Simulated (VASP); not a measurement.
# LiMg (Cmmm) in VASP: single point with PBEsol

Aim: the single point of LiMg with PBEsol.

Program: VASP 6.6.1. These are calculated values, not measurements. Logs are shortened: lines on timing, memory, paths and dates and some standing lists are left out, and cuts for length are marked.

### Step 1. The cell of the first run

It takes space group Cmmm (No. 65, orthorhombic). Conventional cell: a = 3.449 Å, b = 4.924 Å, c = 4.888 Å, α = 90.00°, β = 90.00°, γ = 90.00°. Within 3.9 Å of Li (site symmetry mmm) lie 8 Mg at 2.99 to 3.47 Å and 6 Li at 3.01 to 3.45 Å. Within 3.9 Å of Mg (site symmetry mmm) lie 8 Li at 2.99 to 3.47 Å and 6 Mg at 3.01 to 3.45 Å.

### Step 2. Single point, PBEsol

INCAR

```
PREC = Accurate ; ENCUT = 750
EDIFF = 1E-6 ; ISMEAR = 1
SIGMA = 0.1 ; LREAL = False
LASPH = True ; NELM = 120
ALGO = Normal ; ISIF = 2
LWAVE = False ; LCHARG = False
GGA = PS ; NBANDS = 10
GGA_COMPAT = False
```

KPOINTS

```
Automatic mesh
0
Gamma
  5 5 3
```

POSCAR

```
LiMg
1.0
    1.7246180000     -2.4619485000      0.0000000000
    1.7246180000      2.4619485000      0.0000000000
    0.0000000000      0.0000000000      4.8884130000
Li Mg
1 1
Direct
    0.0000000000      0.0000000000      0.0000000000
    0.5000000000      0.5000000000      0.5000000000
```

Potentials or basis: VASP PAW PBE potentials, release 64 (Li_sv, Mg).

The run is started by

```bash
> cat potpaw_PBE.64/Li_sv/POTCAR potpaw_PBE.64/Mg/POTCAR > POTCAR
> mpirun -np 1 vasp_std > vasp.out
```

OUTCAR:

```text
PREC = Accurate
   ENCUT = 750
   EDIFF = 1E-6
   ISMEAR = 1
   LREAL = False
   LASPH = True
   NELM = 120
   ISIF = 2
   GGA = PS

 ion  position               nearest neighbor table
   1  0.000  0.000  0.000-   2 2.99   2 2.99   2 2.99   2 2.99
   2  0.500  0.500  0.500-   1 2.99   1 2.99   1 2.99   1 2.99

  LATTYP: Found a base centered orthorhombic cell.
 ALAT       =     3.4492360000
 B/A-ratio  =     1.4275326478
 C/A-ratio  =     1.4172451523

  Lattice vectors:

 A1 = (   1.7246180000,  -2.4619485000,   0.0000000000)
 A2 = (   1.7246180000,   2.4619485000,   0.0000000000)
 A3 = (   0.0000000000,   0.0000000000,   4.8884130000)

Analysis of symmetry for initial positions (statically):
=====================================================================
 Subroutine PRICEL returns:
 Original cell was already a primitive cell.

 Routine SETGRP: Setting up the symmetry group for a
 base centered orthorhombic supercell.

 Subroutine GETGRP returns: Found  8 space group operations
 (whereof  8 operations were pure point group operations)
 out of a pool of  8 trial point group operations.

The static configuration has the point symmetry D_2h.

Analysis of symmetry for dynamics (positions and initial velocities):
=====================================================================
 Subroutine PRICEL returns:
 Original cell was already a primitive cell.

 Routine SETGRP: Setting up the symmetry group for a
 base centered orthorhombic supercell.

 Subroutine GETGRP returns: Found  8 space group operations
 (whereof  8 operations were pure point group operations)
 out of a pool of  8 trial point group operations.

The dynamic configuration has the point symmetry D_2h.

 Subroutine INISYM returns: Found  8 space group operations
 (whereof  8 operations are pure point group operations),
 and found     1 'primitive' translations

----------------------------------------------------------------------------------------

                                     Primitive cell

  volume of cell :      41.5116

  direct lattice vectors                    reciprocal lattice vectors
     1.724618000 -2.461948500  0.000000000     0.289919275 -0.203091169  0.000000000
     1.724618000  2.461948500  0.000000000     0.289919275  0.203091169  0.000000000
     0.000000000  0.000000000  4.888413000     0.000000000  0.000000000  0.204565367

  length of vectors
     3.005910455  3.005910455  4.888413000     0.353976283  0.353976283  0.204565367

[... 79 lines left out ...]
   ISIF   =      2    stress and relaxation
   ISYM   =      2    0-nonsym 1-usesym 2-fastsym
   POTIM  = 0.5000    time-step for ionic-motion
   TEBEG  =    0.0;   TEEND  =   0.0 temperature during run
   PSTRESS=    0.0 pullay stress
   NELECT =       5.0000    total number of electrons
   NUPDOWN=      -1.0000    fix difference up-down
   EMIN   =  10.00;   EMAX   =-10.00  energy-range for DOS
   EFERMI =   0.00;   METHOD = LEGACY
   ISMEAR =     1;   SIGMA  =   0.10  broadening in eV -4-tet -1-fermi 0-gaus
   EFERMI_NEDOS =   21; number of points for ismear=-14 and -15
   IALGO  =     38    algorithm
   IMIX   =      4    mixing-type and parameters
     AMIX     =   0.40;   BMIX     =  1.00
     AMIX_MAG =   1.60;   BMIX_MAG =  1.00
  volume/ion in A,a.u.               =      20.76       140.07
  Fermi-wavevector in a.u.,A,eV,Ry     =   0.808490  1.527825  8.893541  0.653657
  Thomas-Fermi vector in A             =   1.917306
   LORBIT       =      0    0 simple, 1 ext, 2 COOP (PROOUT), +10 PAW based schemes
   GGA     = PS    functional components
   LHFCALC =     F    Hartree Fock is set to
   AEXX    =    0.0000 exact exchange contribution
   IVDW    =     0    specifies the selected vdW correction
   LEPSILON=     F    determine dielectric tensor
   LRPA    =     F    only Hartree local field effects (RPA)
 non-spin polarized calculation
 Methfessel and Paxton  Order N= 1 SIGMA  =   0.10
  energy-cutoff  :      750.00
  volume of cell :       41.51
 maximum number of plane-waves:      1948
   NGX = 13   NGY = 13   NGZ = 21

 number of electron       5.0000000 magnetization

 Free energy of the ion-electron system (eV)
  ---------------------------------------------------
  ext. energy  EPLUGINS =         0.00000000
  ---------------------------------------------------
  free energy    TOTEN  =        -3.71003609 eV

  energy without entropy =       -3.70802862  energy(sigma->0) =       -3.70936694

 E-fermi :   1.7333     XC(G=0):  -7.9634

 val. band max:        1.4792581502   @ k =   0.4000   0.4000   0.0000
 cond. band min:       1.7543256722   @ k =   0.4000   0.2000   0.3333
 fundamental gap:      0.2750675220
 Fermi energy:         1.7333383784

 k-point     1 :       0.0000    0.0000    0.0000
  band No.  band energies     occupation
      1     -43.8834      2.00000
      2      -4.0355      2.00000
      3       1.1285      2.00000
      4       3.2330     -0.00000
      5      11.9831      0.00000
      6      12.2437      0.00000
      7      13.1637      0.00000
      8      15.8515      0.00000
      9      17.0576      0.00000
     10      17.0900      0.00000
[... 209 lines left out ...]
 k-point    18 :      -0.4000    0.4000    0.3333
  band No.  band energies     occupation
      1     -43.8693      2.00000
      2       0.0838      2.00000
      3       2.4308     -0.00000
      4       4.8277      0.00000
      5       6.8161      0.00000
      6       7.5791      0.00000
      7       8.9344      0.00000
      8       9.4843      0.00000
      9      10.9793      0.00000
     10      12.7789      0.00000

------------------------ aborting loop because EDIFF is reached ----------------------------------------

  FORCE on cell =-STRESS in cart. coord.  units (eV):
  Direction    XX          YY          ZZ          XY          YZ          ZX
  --------------------------------------------------------------------------------------
  -------------------------------------------------------------------------------------
  Total        0.3499621     -0.0356334     -0.3932702      0.0000000      0.0000000      0.0000000
  in kB       13.5070919     -1.3753026    -15.1786061      0.0000000      0.0000000      0.0000000
  external PRESSURE =      -1.0156056 kB  Pullay stress =       0.0000000 kB

 VOLUME and BASIS-vectors are now :
 -----------------------------------------------------------------------------
  energy-cutoff  :      750.00
  volume of cell :       41.51
      direct lattice vectors                 reciprocal lattice vectors
     1.724618000 -2.461948500  0.000000000     0.289919275 -0.203091169  0.000000000
     1.724618000  2.461948500  0.000000000     0.289919275  0.203091169  0.000000000
     0.000000000  0.000000000  4.888413000     0.000000000  0.000000000  0.204565367

 POSITION                                       TOTAL-FORCE (eV/Angst)
 -----------------------------------------------------------------------------------
      0.00000      0.00000      0.00000         0.000000     -0.000000      0.000000
      1.72462      0.00000      2.44421         0.000000      0.000000      0.000000
 -----------------------------------------------------------------------------------
    total drift:                               -0.000000     -0.000000     -0.000000

  FREE ENERGIE OF THE ION-ELECTRON SYSTEM (eV)
  ---------------------------------------------------
  free  energy   TOTEN  =        -3.7100360930 eV

  energy  without entropy=       -3.7080286207  energy(sigma->0) =       -3.70936694
```

stdout:

```text
POSCAR found type information on POSCAR LiMg
 POSCAR found :  2 types and       2 ions
 scaLAPACK will be used
 -----------------------------------------------------------------------------
|                                                                             |
|                                                                             |
|     You enforced a specific xc type in the INCAR file but a different       |
|     I HOPE YOU KNOW WHAT YOU ARE DOING!                                     |
|                                                                             |
 -----------------------------------------------------------------------------

 LDA part: xc-table for (Slater+PW92), standard interpolation
 POSCAR, INCAR and KPOINTS ok, starting setup
 FFT: planning ... GRIDC
 FFT: planning ... GRID_SOFT
 FFT: planning ... GRID
 WAVECAR not read
 entering main loop
```

Wall time 18 s (1 thread of Intel Xeon Platinum 8375C at 2.90GHz (Ice Lake), shared host); peak memory 0.19 GiB.

What came out:

* Free energy: -3.7100 eV
* Pressure: -0.1 GPa
* Band gap on the k mesh: zero (an odd number of electrons rules out a gap without spin polarisation)

Caveat: the k points lie up to 0.44 Å⁻¹ apart, too coarse for converged energies and pressures of a metal; the PAW data sets were made with another functional, which shifts forces and pressure a little.

The gap in the log of VASP goes by the Fermi energy; the results here count the filled bands.